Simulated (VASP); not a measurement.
# YSc (P-6m2) in VASP: single point with PBEsol

Aim: the single point of YSc with PBEsol.

All numbers are computed with VASP 6.6.1; they aren't measurements. Logs are shortened: lines on timing, memory, paths and dates and some standing lists are left out, and cuts for length are marked.

## (1) The cell of the first run

It takes space group P-6m2 (No. 187, hexagonal). Conventional cell: a = 3.520 Å, b = 3.520 Å, c = 5.404 Å, α = 90.00°, β = 90.00°, γ = 120.00°. Y (site symmetry -6m2) has 6 Sc at 3.38 Å and 6 Y at 3.52 Å within 4.4 Å. Sc (site symmetry -6m2) has 6 Y at 3.38 Å and 6 Sc at 3.52 Å within 4.4 Å.

## (2) Single point, PBEsol

Contents of INCAR:

```
SYSTEM = YSc
  ALGO = Normal
  EDIFF = 1E-6
  ENCUT = 500
  GGA = PS
  GGA_COMPAT = .FALSE.
  ISIF = 2
  ISMEAR = -1
  LASPH = .TRUE.
  LCHARG = .FALSE.
  LREAL = .FALSE.
  LWAVE = .FALSE.
  NBANDS = 18
  NELM = 120
  PREC = Accurate
  SIGMA = 0.1
```

Contents of KPOINTS:

```
k-points
0
G
  6 6 3
  0 0 0
```

Contents of POSCAR:

```
YSc
1.0
    3.5201660000      0.0000000000      0.0000000000
   -1.7600830000      3.0485530000      0.0000000000
    0.0000000000      0.0000000000      5.4041160000
Y Sc
1 1
Direct
    0.0000000000      0.0000000000      0.0000000000
    0.3333333333      0.6666666667      0.5000000000
```

Potentials or basis: VASP PAW PBE potentials, release 64 (Y_sv, Sc_sv).

Command:

```sh
$ cat potpaw_PBE.64/Y_sv/POTCAR potpaw_PBE.64/Sc_sv/POTCAR > POTCAR
$ mpirun -np 1 vasp_std > vasp.out
```

OUTCAR:

```text
SYSTEM = YSc
   EDIFF = 1E-6
   ENCUT = 500
   GGA = PS
   ISIF = 2
   ISMEAR = -1
   LASPH = .TRUE.
   LREAL = .FALSE.
   NELM = 120
   PREC = Accurate

 ion  position               nearest neighbor table
   1  0.000  0.000  0.000-   2 3.38   2 3.38   2 3.38   2 3.38   2 3.38   2 3.38
   2  0.333  0.667  0.500-   1 3.38   1 3.38   1 3.38   1 3.38   1 3.38   1 3.38

  LATTYP: Found a hexagonal cell.
 ALAT       =     3.5201660000
 C/A-ratio  =     1.5351878292

  Lattice vectors:

 A1 = (   3.5201660000,   0.0000000000,   0.0000000000)
 A2 = (  -1.7600830000,   3.0485530000,   0.0000000000)
 A3 = (   0.0000000000,   0.0000000000,   5.4041160000)

Analysis of symmetry for initial positions (statically):
=====================================================================
 Subroutine PRICEL returns:
 Original cell was already a primitive cell.

 Routine SETGRP: Setting up the symmetry group for a
 hexagonal supercell.

 Subroutine GETGRP returns: Found 12 space group operations
 (whereof 12 operations were pure point group operations)
 out of a pool of 24 trial point group operations.

The static configuration has the point symmetry D_3h.

Analysis of symmetry for dynamics (positions and initial velocities):
=====================================================================
 Subroutine PRICEL returns:
 Original cell was already a primitive cell.

 Routine SETGRP: Setting up the symmetry group for a
 hexagonal supercell.

 Subroutine GETGRP returns: Found 12 space group operations
 (whereof 12 operations were pure point group operations)
 out of a pool of 24 trial point group operations.

The dynamic configuration has the point symmetry D_3h.

 Subroutine INISYM returns: Found 12 space group operations
 (whereof 12 operations are pure point group operations),
 and found     1 'primitive' translations

----------------------------------------------------------------------------------------

                                     Primitive cell

  volume of cell :      57.9938

  direct lattice vectors                    reciprocal lattice vectors
     3.520166000  0.000000000  0.000000000     0.284077512  0.164012238  0.000000000
    -1.760083000  3.048553000  0.000000000     0.000000000  0.328024476  0.000000000
     0.000000000  0.000000000  5.404116000     0.000000000  0.000000000  0.185044140

  length of vectors
     3.520166000  3.520165843  5.404116000     0.328024461  0.328024476  0.185044140

  position of ions in fractional coordinates (direct lattice)
     0.000000000  0.000000000  0.000000000
     0.333333333  0.666666667  0.500000000

  ion indices of the primitive-cell ions
   primitive index   ion index
                 1           1
                 2           2

----------------------------------------------------------------------------------------

 KPOINTS: k-points

Automatic generation of k-mesh.
 Grid dimensions read from file:
 generate k-points for:    6    6    3

 Generating k-lattice:

  Cartesian coordinates                     Fractional coordinates (reciprocal lattice)
     0.047346252  0.027335373  0.000000000     0.166666667  0.000000000  0.000000000
     0.000000000  0.054670746  0.000000000     0.000000000  0.166666667  0.000000000
     0.000000000  0.000000000  0.061681380     0.000000000  0.000000000  0.333333333

  Length of vectors
     0.054670744  0.054670746  0.061681380

  Shift w.r.t. Gamma in fractional coordinates (k-lattice)
     0.000000000  0.000000000  0.000000000

 Subroutine IBZKPT returns following result:
 ===========================================

 Found     14 irreducible k-points:

 Following reciprocal coordinates:
            Coordinates               Weight
  0.000000  0.000000  0.000000      1.000000
  0.166667  0.000000  0.000000      6.000000
  0.333333 -0.000000  0.000000      6.000000
  0.500000 -0.000000  0.000000      3.000000
  0.166667  0.166667  0.000000      6.000000
  0.333333  0.166667  0.000000     12.000000
  0.333333  0.333333  0.000000      2.000000
  0.000000  0.000000  0.333333      2.000000
  0.166667  0.000000  0.333333     12.000000
  0.333333 -0.000000  0.333333     12.000000
  0.500000 -0.000000  0.333333      6.000000
  0.166667  0.166667  0.333333     12.000000
  0.333333  0.166667  0.333333     24.000000
  0.333333  0.333333  0.333333      4.000000
   k-points           NKPTS =     14   k-points in BZ     NKDIM =     14   number of bands    NBANDS=     18
   number of dos      NEDOS =    301   number of ions     NIONS =      2
   total plane-waves  NPLWV =  31360
   dimension x,y,z NGX =    28 NGY =   28 NGZ =   40
   dimension x,y,z NGXF=    56 NGYF=   56 NGZF=   80
   ions per type =               1   1
   NGX,Y,Z   is equivalent  to a cutoff of  13.22, 13.22, 12.31 a.u.
   NGXF,Y,Z  is equivalent  to a cutoff of  26.45, 26.45, 24.61 a.u.
 SYSTEM =  YSc
   PREC   = accura    normal or accurate (medium, high low for compatibility)
   ISTART =      0    job   : 0-new  1-cont  2-samecut
   ICHARG =      2    charge: 1-file 2-atom 10-const
   ISPIN  =      1    spin polarized calculation?
   LNONCOLLINEAR =      F non collinear calculations
   LSORBIT =      F    spin-orbit coupling
   LASPH  =      T    aspherical Exc in radial PAW
   ENCUT  =  500.0 eV  36.75 Ry    6.06 a.u.   6.42  6.42  9.85*2*pi/ulx,y,z
   NELM   =    120;   NELMIN=  2; NELMDL= -5     # of ELM steps
   EDIFF  = 0.1E-05   stopping-criterion for ELM
   LREAL  =      F    real-space projection
   EDIFFG = 0.1E-04   stopping-criterion for IOM
   NSW    =      0    number of steps for IOM
   IBRION =     -1    ionic relax: 0-MD 1-quasi-New 2-CG
   NFREE  =      0    steps in history (QN), initial steepest desc. (CG)
   ISIF   =      2    stress and relaxation
   ISYM   =      2    0-nonsym 1-usesym 2-fastsym
   POTIM  = 0.5000    time-step for ionic-motion
   TEBEG  =    0.0;   TEEND  =   0.0 temperature during run
   PSTRESS=    0.0 pullay stress
   NELECT =      22.0000    total number of electrons
   NUPDOWN=      -1.0000    fix difference up-down
   EMIN   =  10.00;   EMAX   =-10.00  energy-range for DOS
   EFERMI =   0.00;   METHOD = LEGACY
   ISMEAR =    -1;   SIGMA  =   0.10  broadening in eV -4-tet -1-fermi 0-gaus
   EFERMI_NEDOS =   21; number of points for ismear=-14 and -15
   IALGO  =     38    algorithm
   IMIX   =      4    mixing-type and parameters
     AMIX     =   0.40;   BMIX     =  1.00
     AMIX_MAG =   1.60;   BMIX_MAG =  1.00
  volume/ion in A,a.u.               =      29.00       195.68
  Fermi-wavevector in a.u.,A,eV,Ry     =   1.185101  2.239515 19.108884  1.404463
  Thomas-Fermi vector in A             =   2.321301
   LORBIT       =      0    0 simple, 1 ext, 2 COOP (PROOUT), +10 PAW based schemes
   GGA     = PS    functional components
   LHFCALC =     F    Hartree Fock is set to
   AEXX    =    0.0000 exact exchange contribution
   IVDW    =     0    specifies the selected vdW correction
   LEPSILON=     F    determine dielectric tensor
   LRPA    =     F    only Hartree local field effects (RPA)
 non-spin polarized calculation
  energy-cutoff  :      500.00
  volume of cell :       57.99
 maximum number of plane-waves:      1486
 NGX is ok and might be reduce to    28
   NGX = 13   NGY = 13   NGZ = 19

 number of electron      22.0000002 magnetization

 Free energy of the ion-electron system (eV)
  ---------------------------------------------------
  ext. energy  EPLUGINS =         0.00000000
  ---------------------------------------------------
  free energy    TOTEN  =       -13.37323206 eV

  energy without entropy =      -13.25047865  energy(sigma->0) =      -13.31185536

 E-fermi :   3.1141     XC(G=0):  -9.6921

 val. band max:        3.0564493363   @ k =   0.1667   0.1667   0.3333
 cond. band min:       3.1471641453   @ k =   0.5000  -0.0000   0.3333
 fundamental gap:      0.0907148089
 Fermi energy:         3.1140932147

 k-point     1 :       0.0000    0.0000    0.0000
  band No.  band energies     occupation
      1     -46.3630      2.00000
      2     -39.1910      2.00000
      3     -25.1053      2.00000
      4     -24.9836      2.00000
      5     -24.9836      2.00000
      6     -19.2374      2.00000
[... 10 lines left out ...]
     17       5.4212      0.00000
     18       5.4212      0.00000

 k-point     2 :       0.1667    0.0000    0.0000
  band No.  band energies     occupation
      1     -46.3592      2.00000
      2     -39.1773      2.00000
      3     -25.0988      2.00000
      4     -25.0193      2.00000
      5     -24.9922      2.00000
      6     -19.2206      2.00000
[... 10 lines left out ...]
     17       5.6183      0.00000
     18       5.9740      0.00000

 k-point     3 :       0.3333   -0.0000    0.0000
  band No.  band energies     occupation
      1     -46.3516      2.00000
      2     -39.1497      2.00000
      3     -25.0901      2.00000
      4     -25.0858      2.00000
      5     -25.0095      2.00000
      6     -19.3471      2.00000
[... 10 lines left out ...]
     17       6.4968      0.00000
     18       7.5028      0.00000

 k-point     4 :       0.5000   -0.0000    0.0000
  band No.  band energies     occupation
      1     -46.3478      2.00000
      2     -39.1359      2.00000
      3     -25.1251      2.00000
      4     -25.0793      2.00000
      5     -25.0181      2.00000
      6     -19.4729      2.00000
[... 165 lines left out ...]
      4     -25.0666      2.00000
      5     -25.0118      2.00000
      6     -19.2553      2.00000
[... 10 lines left out ...]
     17       6.4300      0.00000
     18       6.9847      0.00000

 k-point    13 :       0.3333    0.1667    0.3333
  band No.  band energies     occupation
      1     -46.3478      2.00000
      2     -39.1359      2.00000
      3     -25.1085      2.00000
      4     -25.0806      2.00000
      5     -25.0363      2.00000
      6     -19.4036      2.00000
[... 10 lines left out ...]
     17       6.7048      0.00000
     18       7.0334      0.00000

 k-point    14 :       0.3333    0.3333    0.3333
  band No.  band energies     occupation
      1     -46.3459      2.00000
      2     -39.1289      2.00000
      3     -25.0852      2.00000
      4     -25.0819      2.00000
      5     -25.0782      2.00000
      6     -19.3144      2.00000
[... 10 lines left out ...]
     17       6.4437      0.00000
     18       7.4053      0.00000

------------------------ aborting loop because EDIFF is reached ----------------------------------------

  FORCE on cell =-STRESS in cart. coord.  units (eV):
  Direction    XX          YY          ZZ          XY          YZ          ZX
  --------------------------------------------------------------------------------------
  -------------------------------------------------------------------------------------
  Total       -1.0333578     -1.0333577     -0.7380319      0.0000000      0.0000000     -0.0000000
  in kB      -28.5482675    -28.5482641    -20.3893865      0.0000000      0.0000000     -0.0000000
  external PRESSURE =     -25.8286393 kB  Pullay stress =       0.0000000 kB

 VOLUME and BASIS-vectors are now :
 -----------------------------------------------------------------------------
  energy-cutoff  :      500.00
  volume of cell :       57.99
      direct lattice vectors                 reciprocal lattice vectors
     3.520166000  0.000000000  0.000000000     0.284077512  0.164012238  0.000000000
    -1.760083000  3.048553000  0.000000000     0.000000000  0.328024476  0.000000000
     0.000000000  0.000000000  5.404116000     0.000000000  0.000000000  0.185044140

 POSITION                                       TOTAL-FORCE (eV/Angst)
 -----------------------------------------------------------------------------------
      0.00000      0.00000      0.00000         0.000000      0.000000      0.000000
     -0.00000      2.03237      2.70206        -0.000000     -0.000000      0.000000
 -----------------------------------------------------------------------------------
    total drift:                                0.000000      0.000000     -0.000000

  FREE ENERGIE OF THE ION-ELECTRON SYSTEM (eV)
  ---------------------------------------------------
  free  energy   TOTEN  =       -13.3732320634 eV

  energy  without entropy=      -13.2504786471  energy(sigma->0) =      -13.31185536
```

Wall time 36 s (1 thread of Intel Xeon 8259CL, shared host); peak memory 0.19 GiB.

Results:

- Free energy: -13.3732 eV
- Pressure: -2.6 GPa
- Band gap on the k mesh: zero (band 11 reaches 4.02 eV, above the bottom of band 12 at 2.60 eV)

Stress tensor (GPa, compression positive):
```
-2.85  0.00  0.00
 0.00 -2.85  0.00
 0.00  0.00 -2.04
```

Levels at points of the mesh, in eV from the Fermi level:
```
           k point  band 7  band 8  band 9  band 10  band 11  band 12  band 13  band 14  band 15  band 16
(0.00, 0.00, 0.00)  -22.06  -22.06   -4.86    -1.72     0.90     1.49     1.49     1.92     2.14     2.14
(0.50, 0.00, 0.00)  -22.28  -22.19   -1.74    -1.03    -0.74    -0.28     1.24     1.34     1.95     3.23
```

Caveat: the k points lie up to 0.39 Å⁻¹ apart; the PAW data sets were made with another functional, which shifts forces and pressure a little.
